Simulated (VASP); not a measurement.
The system is MoSe2, space group P6_3/mmc.

```xyz
6
Lattice="3.2880 0.0000 0.0000 -1.6440 2.8475 0.0000 0.0000 0.0000 12.9000" Properties=species:S:1:pos:R:3 pbc="T T T"
Mo    0.0000    1.8983    3.2250
Mo    1.6440    0.9492    9.6750
Se    0.0000    1.8983    8.0625
Se    1.6440    0.9492    1.6125
Se    0.0000    1.8983   11.2875
Se    1.6440    0.9492    4.8375
```

Method: PBE, no spin polarisation; plane waves and PAW (Mo_sv_GW, Se_GW) (VASP 6.6.1). Run with PAW datasets (Mo_sv_GW, Se_GW), PAW release PBE 64, 6×6×1 k-mesh, ENCUT 370 eV, ISMEAR 0, SIGMA 0.01 eV.

The highest empty bands on the path are converged less tightly, to about 0.1 eV.

The database entry behind the starting cell has ideal inner coordinates that were not refined, so it need not match the best structure at ambient conditions.

Q: What does the calculation give for the electronic bands?

The 52 valence electrons fill 26 bands exactly, which allows a gap. The path shows an indirect gap of 0.85 eV (valence top at Γ, conduction bottom between K and Γ). The least direct gap is 1.37 eV.

Electronic bands along the path, in eV, zero at the valence-band top; v1 is the highest filled band, c1 the lowest empty one:

```
          point     v4     v3     v2     v1    c1    c2    c3    c4
              Γ  -1.84  -1.09  -0.88   0.00  2.41  2.41  2.46  2.46
0.45 of the way  -2.00  -1.27  -1.19  -1.13  1.25  1.84  1.88  2.06
              M  -1.41  -1.33  -1.22  -1.21  1.36  1.41  1.73  1.99
0.45 of the way  -2.51  -2.12  -0.97  -0.79  1.29  1.40  1.98  2.17
              K  -2.46  -2.46  -0.67  -0.49  0.88  0.88  1.76  2.67
0.55 of the way  -1.54  -1.30  -1.26  -1.15  0.97  1.62  1.70  1.70
              Γ  -1.84  -1.09  -0.88   0.00  2.41  2.41  2.46  2.46
0.45 of the way  -1.84  -1.58  -0.53  -0.04  2.41  2.41  2.45  2.45
              A  -1.86  -1.86  -0.20  -0.20  2.42  2.42  2.43  2.46
0.45 of the way  -1.74  -1.74  -1.12  -1.12  1.55  1.55  1.94  1.94
              L  -1.31  -1.31  -1.26  -1.26  1.38  1.38  1.87  1.87
0.55 of the way  -2.39  -2.39  -0.83  -0.83  1.27  1.27  2.16  2.17
              H  -2.60  -2.60  -0.59  -0.59  0.88  0.88  2.21  2.21
0.45 of the way  -1.57  -1.57  -1.30  -1.30  1.17  1.17  1.74  1.74
              A  -1.86  -1.86  -0.20  -0.20  2.42  2.42  2.43  2.47
      jump to L  -1.31  -1.31  -1.26  -1.26  1.38  1.38  1.87  1.87
0.55 of the way  -1.38  -1.31  -1.23  -1.23  1.37  1.40  1.77  1.96
              M  -1.41  -1.33  -1.22  -1.21  1.36  1.41  1.73  1.99
      jump to K  -2.46  -2.46  -0.67  -0.49  0.88  0.88  1.76  2.67
0.55 of the way  -2.54  -2.54  -0.64  -0.53  0.88  0.88  1.91  2.55
              H  -2.60  -2.60  -0.59  -0.59  0.88  0.88  2.21  2.21
```

Of the projections kept (Mo, Se), the largest for each band there; the rest of the weight can lie on other orbitals:

```
point       v4       v3       v2       v1       c1       c2       c3       c4
    Γ  Mo 0.61  Mo 0.82  Se 0.95  Mo 0.69  Se 0.62  Se 0.62  Se 0.64  Se 0.64
    M  Se 0.85  Mo 0.59  Mo 0.69  Se 0.83  Mo 0.94  Mo 0.93  Mo 0.91  Mo 0.90
    K  Se 0.67  Se 0.67  Mo 0.84  Mo 0.81  Mo 0.91  Mo 0.91  Mo 0.73  Mo 0.79
    Γ  Mo 0.61  Mo 0.82  Se 0.95  Mo 0.69  Se 0.62  Se 0.62  Se 0.64  Se 0.64
    A  Mo 0.61  Mo 0.61  Mo 0.61  Mo 0.61  Se 0.63  Se 0.63  Se 0.63  Se 0.63
    L  Se 0.84  Se 0.84  Mo 0.64  Mo 0.64  Mo 0.94  Mo 0.94  Mo 0.90  Mo 0.90
```

The run (VASP, SCF and bands, PBE, MoSe2, 6 atoms, k-mesh 6×6×1, cutoff 370 eV) took 27 s on 8 MPI ranks of AMD EPYC 9R45 (Zen 5), shared host.

[Lines on the potential files, build, host, timing and source positions are cut from VASP's logs without a mark.]

[Logs are printed without paths, hosts, clocks, repeated set-up lines and the standing remarks that a program may print on its own settings, such as how far it seeks lower states.]

[Hosts, paths, dates, database ids (printed as entryN), source tags and the programs' standing remarks are cut or masked in the printed files.]

[Pressures printed for these runs are not shown converged in the cutoff: they can be off by several GPa and have the wrong sign.]

[In band tables of VASP the shares of atoms and orbitals are scaled to a sum of 1 inside the atoms' spheres.]
